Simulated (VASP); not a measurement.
# LiTaF6 (R-3): formation energy of a point defect

How easily does a point defect form in LiTaF6 (R-3)? The host is relaxed first, then a supercell is run with and without the defect. The start is a computed cell from the Materials Project.

Calculated with VASP 6.6.1; PBEsol; plane waves and PAW (Li, Ta, F), in the first sound run; inputs show where later runs differ.

This is a report of a sequence of runs, with most program output left out.

**1. The host crystal**

Symmetry: R-3, No. 148, trigonal system. The conventional cell has a = 5.169 Å, b = 5.169 Å, c = 13.578 Å, α = 90.00°, β = 90.00°, γ = 120.00°. Nearest to Li lie 6 F at 1.99 Å. Ta has 6 F at 1.91 Å nearest. Nearest to F lie 1 Ta at 1.91 Å and 1 Li at 1.99 Å. Farther neighbours and most contacts between anions are not listed.

**2. Relaxing the host crystal**

First cell and atoms are relaxed at a raised cutoff, so that later runs start from this functional's own cell.

Contents of INCAR:

```
SYSTEM = LiTaF6
PREC = Accurate
ENCUT = 520
EDIFF = 1E-06
NELM = 120
ISMEAR = 0
SIGMA = 0.05
LREAL = .FALSE.
ALGO = Normal
GGA = PS
NBANDS = 32
LASPH = .TRUE.
LORBIT = 11
LWAVE = .FALSE.
LCHARG = .FALSE.
KPAR = 4
IBRION = 2
NSW = 40
ISIF = 3
EDIFFG = -0.02
POTIM = 0.4
```

Contents of POSCAR:

```
LiTaF6
1.0
    2.5846682000      1.4922589000      4.5260014000
   -2.5846682000      1.4922589000      4.5260014000
    0.0000000000     -2.9845177000      4.5260014000
Li Ta F
1 1 6
Direct
    0.5000000000      0.5000000000      0.5000000000
    1.0000000000      0.0000000000      0.0000000000
    0.6496709700      0.2453906500      0.8609738100
    0.2453906500      0.8609738100      0.6496709700
    0.8609738100      0.6496709700      0.2453906500
    0.3503290300      0.7546093500      0.1390261900
    0.7546093500      0.1390261900      0.3503290300
    0.1390261900      0.3503290300      0.7546093500
```

Contents of KPOINTS:

```
Automatic mesh
0
Gamma
5 5 5
0 0 0
```

PAW data sets: Li, Ta and F (PBE family, release 64).

Launch:

```bash
> mpirun -np 4 vasp_std
```

Wall time 8.5 min (4 MPI ranks of AMD EPYC 7R43, shared host); peak memory 1.1 GiB.

The gap is read on the k-mesh alone, so it is an upper bound where the band edges lie off the mesh. The PAW data sets were made with PBE, which is usual practice but a small mismatch for other functionals. The data set Ta keeps the semicore shell frozen, which is cheaper and a little less accurate. The run keeps the 6 symmetry operations of its start, so it cannot find a distortion of lower symmetry.

The steps of the relaxation (22 of 24):

| step | energy less that of the first step (eV) | largest force (eV/Å) | pressure (GPa) | volume (Å³) |
| --- | --- | --- | --- | --- |
| 1 | 0.0000 | 0.1186 | 0.47 | 104.74 |
| 2 | -0.0038 | 0.0457 | 0.61 | 105.21 |
| 3 | -0.0061 | 0.1756 | 1.10 | 106.63 |
| 4 | -0.0068 | 0.1032 | 0.94 | 106.16 |
| 5 | -0.0086 | 0.0522 | 0.46 | 106.69 |
| 6 | -0.0092 | 0.0295 | -0.03 | 107.25 |
| 8 | -0.0092 | 0.0278 | 0.01 | 107.20 |
| 9 | -0.0092 | 0.0279 | 0.03 | 107.21 |
| 10 | -0.0094 | 0.0262 | 0.01 | 107.25 |
| 11 | -0.0098 | 0.0247 | 0.01 | 107.33 |
| 12 | -0.0105 | 0.0235 | 0.01 | 107.48 |
| 13 | -0.0116 | 0.0237 | -0.01 | 107.78 |
| 14 | -0.0130 | 0.0376 | -0.05 | 108.38 |
| 15 | -0.0129 | 0.0869 | -0.22 | 109.60 |
| 16 | -0.0135 | 0.0565 | -0.11 | 108.92 |
| 17 | -0.0137 | 0.0509 | -0.07 | 108.94 |
| 19 | -0.0147 | 0.0421 | 0.29 | 109.15 |
| 20 | -0.0146 | 0.1151 | 0.74 | 109.43 |
| 21 | -0.0149 | 0.0688 | 0.47 | 109.26 |
| 22 | -0.0152 | 0.0628 | 0.44 | 109.36 |
| 23 | -0.0160 | 0.0442 | 0.33 | 109.65 |
| 24 | -0.0169 | 0.0088 | 0.08 | 110.22 |

| conventional cell, symmetrised | before | after | change |
| --- | --- | --- | --- |
| a (Å) | 5.169 | 5.279 | +2.1 % |
| b (Å) | 5.169 | 5.279 | +2.1 % |
| c (Å) | 13.578 | 13.702 | +0.9 % |
| volume (Å³/atom) | 13.09 | 13.78 | +5.2 % |

The atoms that moved most (Å, as changes of fractional coordinates times the final cell):

| atom | dx | dy | dz | length |
| --- | --- | --- | --- | --- |
| F8 | 0.091 | -0.007 | -0.010 | 0.092 |
| F5 | -0.091 | 0.007 | 0.010 | 0.092 |
| F6 | -0.051 | -0.075 | -0.010 | 0.092 |
| F3 | 0.051 | 0.075 | 0.010 | 0.092 |
| F7 | -0.039 | 0.082 | -0.010 | 0.092 |
| F4 | 0.039 | -0.082 | 0.010 | 0.092 |

The relaxed structure:

```cif
data_structure
_symmetry_space_group_name_H-M 'P 1'
_symmetry_Int_Tables_number 1
_cell_length_a 5.4908
_cell_length_b 5.4908
_cell_length_c 5.4908
_cell_angle_alpha 57.461
_cell_angle_beta 57.461
_cell_angle_gamma 57.461
_cell_volume 110.22
loop_
_atom_site_label
_atom_site_type_symbol
_atom_site_fract_x
_atom_site_fract_y
_atom_site_fract_z
_atom_site_occupancy
Li1 Li 0.50000 0.50000 0.50000 1
Ta2 Ta 0.00000 0.00000 0.00000 1
F3 F 0.66839 0.24461 0.84523 1
F4 F 0.24461 0.84523 0.66839 1
F5 F 0.84523 0.66839 0.24461 1
F6 F 0.33161 0.75539 0.15477 1
F7 F 0.75539 0.15477 0.33161 1
F8 F 0.15477 0.33161 0.75539 1
```

This step gave:

| Quantity | Value |
| --- | --- |
| electronic cycles | 148 |
| electrons | 48 |
| free energy (TOTEN) | -52.0645 eV |
| Fermi energy | -3.440 eV |
| labelled metallic, from the levels on this mesh | no |
| gap on the k-mesh | 6.329 eV |
| least direct gap on the k-mesh | 6.360 eV |

The run ended after 24 ionic steps, 0.017 eV below its first step, once forces and stress met EDIFFG = -0.02.

**3. Relax the host again, on a new basis**

The volume changed by more than 5 %, so the plane waves of the start no longer fit; a second relaxation removes that error.

Edit INCAR of step 2 so:

```diff
@@ -17,3 +17,3 @@
 IBRION = 2
-NSW = 40
+NSW = 30
 ISIF = 3
```

Contents of POSCAR:

```
LiTaF6
1.0
    2.6393672811      1.5238394234      4.5672905127
   -2.6393672760      1.5238394323      4.5672905127
   -0.0000000051     -3.0476787526      4.5672905124
Li Ta F
1 1 6
Direct
    0.5000000000      0.5000000000      0.5000000000
    0.0000000000      0.0000000000      0.0000000000
    0.6683859876      0.2446058329      0.8452339765
    0.2446058329      0.8452339765      0.6683859876
    0.8452339765      0.6683859876      0.2446058329
    0.3316140124      0.7553941671      0.1547660235
    0.7553941671      0.1547660235      0.3316140124
    0.1547660235      0.3316140124      0.7553941671
```

KPOINTS is that of step 2.

Launch:

```bash
> mpirun -np 4 vasp_std
```

Wall time 2.4 min (4 MPI ranks); peak memory 1.1 GiB.

Step by step:

```csv
step,energy less that of the first step (eV),largest force (eV/Å),pressure (GPa),volume (Å³)
1,0.0000,0.0090,0.30,110.22
2,-0.0002,0.0598,-0.14,110.55
3,-0.0003,0.0402,0.00,110.45
4,-0.0006,0.0263,0.00,110.62
5,-0.0010,0.0185,0.03,110.98
```

| conventional cell, symmetrised | before | after | change |
| --- | --- | --- | --- |
| a (Å) | 5.279 | 5.299 | +0.4 % |
| b (Å) | 5.279 | 5.299 | +0.4 % |
| c (Å) | 13.702 | 13.693 | -0.1 % |
| volume (Å³/atom) | 13.78 | 13.87 | +0.7 % |

Final coordinates:

```xyz
8
Lattice="2.6493 1.5296 4.5644 -2.6493 1.5296 4.5644 0.0000 -3.0592 4.5644" Properties=species:S:1:pos:R:3 pbc="T T T"
Li    0.0000    0.0000    6.8467
Ta    0.0000    0.0000    0.0000
F     1.1264   -1.1902    8.0265
F    -1.5939   -0.3804    8.0265
F     0.4675    1.5706    8.0265
F    -1.1264    1.1902    5.6668
F     1.5939    0.3804    5.6668
F    -0.4675   -1.5706    5.6668
```

Numbers from this step:

```yaml
electronic_cycles: 37
free_energy_toten: -52.0821 eV
fermi_energy: -3.477 eV
least_direct_gap_on_the_k_mesh: 6.353 eV
```

The run ended after 5 ionic steps, 0.001 eV below its first step, once forces and stress met EDIFFG = -0.02.

**4. Screening in the host**

Charged cells interact with their images through the host's screening, so the correction needs its dielectric constant.

Contents of INCAR:

```
SYSTEM = LiTaF6
PREC = Accurate
ENCUT = 400
EDIFF = 1E-08
NELM = 120
ISMEAR = 0
SIGMA = 0.05
LREAL = .FALSE.
ALGO = Normal
GGA = PS
NBANDS = 32
LASPH = .TRUE.
LWAVE = .FALSE.
LCHARG = .FALSE.
KPAR = 4
LEPSILON = .TRUE.
IBRION = 8
NSW = 1
```

Contents of POSCAR:

```
LiTaF6
1.0
    2.6493478209      1.5296016330      4.5644375728
   -2.6493477659      1.5296017284      4.5644375728
   -0.0000000551     -3.0592032580      4.5644375725
Li Ta F
1 1 6
Direct
    0.5000000000      0.5000000000      0.5000000000
    0.0000000000      0.0000000000      0.0000000000
    0.6690669095      0.2438978642      0.8455232535
    0.2438978642      0.8455232535      0.6690669095
    0.8455232535      0.6690669095      0.2438978642
    0.3309330905      0.7561021358      0.1544767465
    0.7561021358      0.1544767465      0.3309330905
    0.1544767465      0.3309330905      0.7561021358
```

KPOINTS is that of step 3.

Launch:

```bash
> mpirun -np 4 vasp_std
```

The job ended after 16 min (4 MPI ranks; peak memory 2.2 GiB; 59 min of CPU time).

Energies printed during the response cycles are not total energies of the cell.

Numbers from this step:

| Property | Result |
| --- | --- |
| pressure of the cell | -9.726 GPa |
| largest force of the cell | 0.02465 eV/Å |
| Fermi energy | -3.519 eV |
| gap on the k-mesh | 6.348 eV |
| least direct gap on the k-mesh | 6.372 eV |

Electronic dielectric tensor with local fields:

```
2.15 0.00 0.00
0.00 2.15 0.00
0.00 0.00 2.14
```

Ionic part of the static dielectric tensor:

```
3.83 0.00 0.00
0.00 3.83 0.00
0.00 0.00 4.06
```

Born effective charge (e), principal values of the symmetric part by kind of site:

```
atom  atoms with these values    low  middle   high   mean
 Li1                        1   1.30    1.30   1.38   1.33
 Ta2                        1   4.89    4.99   4.99   4.96
  F3                        6  -2.00   -0.58  -0.56  -1.05
```

In full for Li1:

```
 1.30 -0.17  0.00
 0.17  1.30  0.00
 0.00  0.00  1.38
```

Lines of the infrared spectrum (strongest = 100):

| position (cm⁻¹) | lines merged | squared mode dipole, relative |
| --- | --- | --- |
| 62 | 2 | 0.0 |
| 101 | 1 | 0.0 |
| 145 | 2 | 0.4 |
| 157 | 1 | 0.3 |
| 207 | 2 | 45 |
| 208 | 1 | 25 |
| 282 | 2 | 0.0 |
| 283 | 1 | 0.0 |
| 300 | 2 | 62 |
| 305 | 1 | 33 |
| 571 | 2 | 0.0 |
| 578 | 2 | 100 |
| 582 | 1 | 47 |
| 703 | 1 | 0.0 |

The electrons screen with a mean of 2.14 and the ions add 3.90; the sum enters the correction.

**5. The supercell without the defect**

System of this step: LiTaF6 (R-3). The cell holds 64 atoms: 8 Li, 8 Ta and 48 F. Cell: a = 10.990 Å, b = 10.990 Å, c = 10.990 Å, α = 57.7°, β = 57.7°, γ = 57.7°. It derives from LiTaF6 (LiTaF6 (R-3)).

The same cell, mesh and cutoff without the defect give the energy to subtract and, in a gapped host, the band edges to count from, so that most errors cancel.

Contents of INCAR:

```
SYSTEM = LiTaF6
PREC = Normal
ENCUT = 400
EDIFF = 1E-05
NELM = 120
ISMEAR = 0
SIGMA = 0.05
LREAL = Auto
ALGO = Fast
GGA = PS
NBANDS = 236
LASPH = .TRUE.
LORBIT = 11
LWAVE = .FALSE.
LCHARG = .FALSE.
KPAR = 4
```

Contents of POSCAR:

```
LiTaF6
1.0
    5.2986956418      3.0592032660      9.1288751456
   -5.2986955318      3.0592034568      9.1288751456
   -0.0000001102     -6.1184065160      9.1288751450
Li Ta F
8 8 48
Direct
    0.2500000000      0.2500000000      0.2500000000
    0.2500000000      0.2500000000      0.7500000000
    0.2500000000      0.7500000000      0.2500000000
    0.2500000000      0.7500000000      0.7500000000
    0.7500000000      0.2500000000      0.2500000000
    0.7500000000      0.2500000000      0.7500000000
    0.7500000000      0.7500000000      0.2500000000
    0.7500000000      0.7500000000      0.7500000000
    0.0000000000      0.0000000000      0.0000000000
    0.0000000000      0.0000000000      0.5000000000
    0.0000000000      0.5000000000      0.0000000000
    0.0000000000      0.5000000000      0.5000000000
    0.5000000000      0.0000000000      0.0000000000
    0.5000000000      0.0000000000      0.5000000000
    0.5000000000      0.5000000000      0.0000000000
    0.5000000000      0.5000000000      0.5000000000
    0.3345334547      0.1219489321      0.4227616268
    0.3345334548      0.1219489321      0.9227616268
    0.3345334548      0.6219489321      0.4227616267
    0.3345334548      0.6219489321      0.9227616267
    0.8345334548      0.1219489321      0.4227616267
    0.8345334548      0.1219489321      0.9227616268
    0.8345334548      0.6219489321      0.4227616267
    0.8345334548      0.6219489321      0.9227616267
    0.1219489321      0.4227616267      0.3345334547
    0.1219489321      0.4227616267      0.8345334547
    0.1219489321      0.9227616267      0.3345334547
    0.1219489321      0.9227616267      0.8345334547
    0.6219489321      0.4227616268      0.3345334547
    0.6219489321      0.4227616267      0.8345334547
    0.6219489321      0.9227616267      0.3345334547
    0.6219489321      0.9227616267      0.8345334547
    0.4227616268      0.3345334548      0.1219489321
    0.4227616268      0.3345334548      0.6219489321
    0.4227616268      0.8345334547      0.1219489321
    0.4227616268      0.8345334547      0.6219489321
    0.9227616268      0.3345334547      0.1219489321
    0.9227616268      0.3345334548      0.6219489321
    0.9227616268      0.8345334547      0.1219489321
    0.9227616268      0.8345334547      0.6219489321
    0.1654665453      0.3780510679      0.0772383732
    0.1654665453      0.3780510679      0.5772383732
    0.1654665453      0.8780510679      0.0772383732
    0.1654665453      0.8780510679      0.5772383732
    0.6654665452      0.3780510679      0.0772383732
    0.6654665452      0.3780510679      0.5772383732
    0.6654665452      0.8780510679      0.0772383732
    0.6654665452      0.8780510679      0.5772383732
    0.3780510679      0.0772383732      0.1654665452
    0.3780510679      0.0772383733      0.6654665452
    0.3780510679      0.5772383732      0.1654665452
    0.3780510679      0.5772383733      0.6654665452
    0.8780510679      0.0772383733      0.1654665452
    0.8780510679      0.0772383733      0.6654665452
    0.8780510679      0.5772383733      0.1654665452
    0.8780510679      0.5772383732      0.6654665452
    0.0772383733      0.1654665453      0.3780510679
    0.0772383732      0.1654665452      0.8780510679
    0.0772383733      0.6654665452      0.3780510679
    0.0772383732      0.6654665452      0.8780510679
    0.5772383732      0.1654665453      0.3780510679
    0.5772383732      0.1654665452      0.8780510679
    0.5772383733      0.6654665452      0.3780510679
    0.5772383732      0.6654665452      0.8780510679
```

Contents of KPOINTS:

```
Automatic mesh
0
Gamma
2 2 2
0 0 0
```

Launch:

```bash
> mpirun -np 4 vasp_std
```

Run time: 3.4 min. Hardware: 4 MPI ranks; peak memory 2.4 GiB.

A gap read on the k-mesh alone can miss the band edges.

Numbers from this step:

```yaml
electronic_cycles: 15
electrons: 384
free_energy_toten: -417.5913 eV
fermi_energy: -3.570 eV
gap_on_the_k_mesh: 6.344 eV
```

No direct gap is given, since this cell folds other wave vectors onto the zone centre.

At this cutoff and mesh the cell shows a pressure of -9.6 GPa, where the relaxation had removed it. It comes from the smaller basis, the coarser mesh or a moment that this cell holds.

The perfect cell has a gap of 6.34 eV on this mesh, with its valence-band top at -3.827 eV, and charged states follow.

**6. Relaxing the atoms**

This step: PBEsol; plane waves and PAW (F) (VASP 6.6.1).

System of this step: F2. The cell holds 2 atoms: 2 F. Its edges and angles: a = 11.000 Å, b = 11.500 Å, c = 14.000 Å, α = 90.0°, β = 90.0°, γ = 90.0°. Vacuum lies along a, b and c.

The reference for F is the F2 molecule, relaxed in a box at the cutoff of the large cell.

Contents of INCAR:

```
SYSTEM = F
PREC = Normal
ENCUT = 400
EDIFF = 1E-05
NELM = 120
ISMEAR = 0
SIGMA = 0.01
LREAL = Auto
ALGO = Fast
GGA = PS
NBANDS = 13
LORBIT = 11
LWAVE = .FALSE.
LCHARG = .FALSE.
NCORE = 4
IBRION = 2
NSW = 20
ISIF = 2
EDIFFG = -0.03
POTIM = 0.4
MAXMIX = 40
ISYM = 0
```

Contents of POSCAR:

```
F
1.0
   11.0000000000      0.0000000000      0.0000000000
    0.0000000000     11.5000000000      0.0000000000
    0.0000000000      0.0000000000     14.0000000000
F
2
Direct
    0.5000000000      0.5000000000      0.4496428600
    0.5000000000      0.5000000000      0.5503571400
```

Contents of KPOINTS:

```
Automatic mesh
0
Gamma
1 1 1
0 0 0
```

Potentials, in the order of the species: F (PBE family, release 64).

Launch:

```bash
> mpirun -np 4 vasp_gam
```

Run time: 10 s. Hardware: 4 MPI ranks; peak memory 0.71 GiB; 39 s of CPU time.

Hardly anything moved in the relaxation; the energy changed by under 0.2 meV an atom.

Numbers from this step:

```
electronic cycles                                     : 25
electrons                                             : 14
free energy (TOTEN)                                   : -3.815 eV
gap between the highest filled and lowest empty level : 3.463 eV
```

The run ended after 3 ionic steps, 0.000 eV below its first step, once the forces on the free atoms met EDIFFG = -0.03.

Energy at zero smearing: -3.81519 eV.

[end of part 1 of 2]

[Lines on the potential files, build, host, timing and source positions are cut from VASP's logs without a mark.]

[Logs are printed without paths, hosts, clocks, repeated set-up lines and the standing remarks that a program may print on its own settings, such as how far it seeks lower states.]

[Hosts, paths, dates, database ids (printed as entryN), source tags and the programs' standing remarks are cut or masked in the printed files.]

[In band tables of VASP the shares of atoms and orbitals are scaled to a sum of 1 inside the atoms' spheres.]

[Runs that stopped without an error message from VASP are left out.]
